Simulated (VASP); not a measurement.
SrSi3Au:

```xyz
5
Lattice="-2.2138 2.2138 4.9549 2.2138 -2.2138 4.9549 2.2138 2.2138 -4.9549" Properties=species:S:1:pos:R:3 pbc="T T T"
Au    0.0000    0.0000    6.2752
Sr    0.0000    0.0000    9.9005
Si    0.0000    2.2138    2.5352
Si    2.2138    0.0000    2.5352
Si    0.0000    0.0000    3.7512
```

The cell is a database's computed one.

| Quantity | Value |
| --- | --- |
| Program | VASP 6.6.1 |
| Task | relaxation of cell and atoms |
| Functional | vdW-DF |
| Potentials or basis | VASP PAW PBE potentials, release 64 (Au, Sr_sv, Si) |
| Cutoff | 600 eV |
| k mesh | 9 × 9 × 9 |
| Occupations | fermi-dirac, width 0.05 eV |
| Spin | no spin polarisation |

At the start: pressure 5.3 GPa; volume 19.43 Å³/atom.

Q: How do energy, volume and symmetry change on relaxing?

A: Over 15 steps the energy falls by 20.5 meV/atom and the volume is 20.70 Å³/atom (+6.6 %); space group I4mm (No. 107, to 0.05 Å).

The path:
| step | energy change (eV) | largest force (eV/Å) | pressure (GPa) | volume (Å³) |
| --- | --- | --- | --- | --- |
| 1 | 0.0000 | 0.2300 | 5.33 | 97.13 |
| 2 | -0.0835 | 0.0908 | -1.88 | 106.51 |
| 3 | -0.1014 | 0.0732 | 0.00 | 103.54 |
| 4 | -0.1014 | 0.0742 | -0.09 | 103.67 |
| 5 | -0.1020 | 0.0527 | -0.09 | 103.67 |
| 6 | -0.1023 | 0.0459 | -0.08 | 103.68 |
| 7 | -0.1026 | 0.0326 | 0.05 | 103.48 |
| 8 | 0.1346 | 0.0331 | 0.37 | 103.37 |
| 9 | -0.1026 | 0.0302 | 0.07 | 103.44 |
| 10 | -0.1026 | 0.0274 | 0.10 | 103.40 |
| 11 | -0.1027 | 0.0080 | -0.02 | 103.56 |
| 12 | -0.1027 | 0.0061 | -0.01 | 103.55 |
| 13 | -0.1027 | 0.0066 | -0.01 | 103.55 |
| 14 | -0.1027 | 0.0053 | -0.01 | 103.54 |
| 15 | -0.1027 | 0.0033 | 0.01 | 103.52 |

Final structure:
```xyz
5
Lattice="-2.2575 2.2575 5.0778 2.2575 -2.2575 5.0778 2.2575 2.2575 -5.0778" Properties=species:S:1:pos:R:3 pbc="T T T"
Au    0.0000    0.0000    6.4121
Sr    0.0000    0.0000    0.0090
Si    0.0000    2.2575    2.6040
Si    2.2575    0.0000    2.6040
Si    0.0000    0.0000    3.8329
```

Caveat: the PAW data sets were made with another functional, which shifts forces and pressure a little.

Timing: the vdW-DF cell relaxation behind this (5 atoms in its input) took 53 min of wall time on one MPI rank of Intel Xeon 6975P-C (Granite Rapids). Command: `mpirun -np 1 vasp_std > vasp.out`. The host was shared with other jobs.
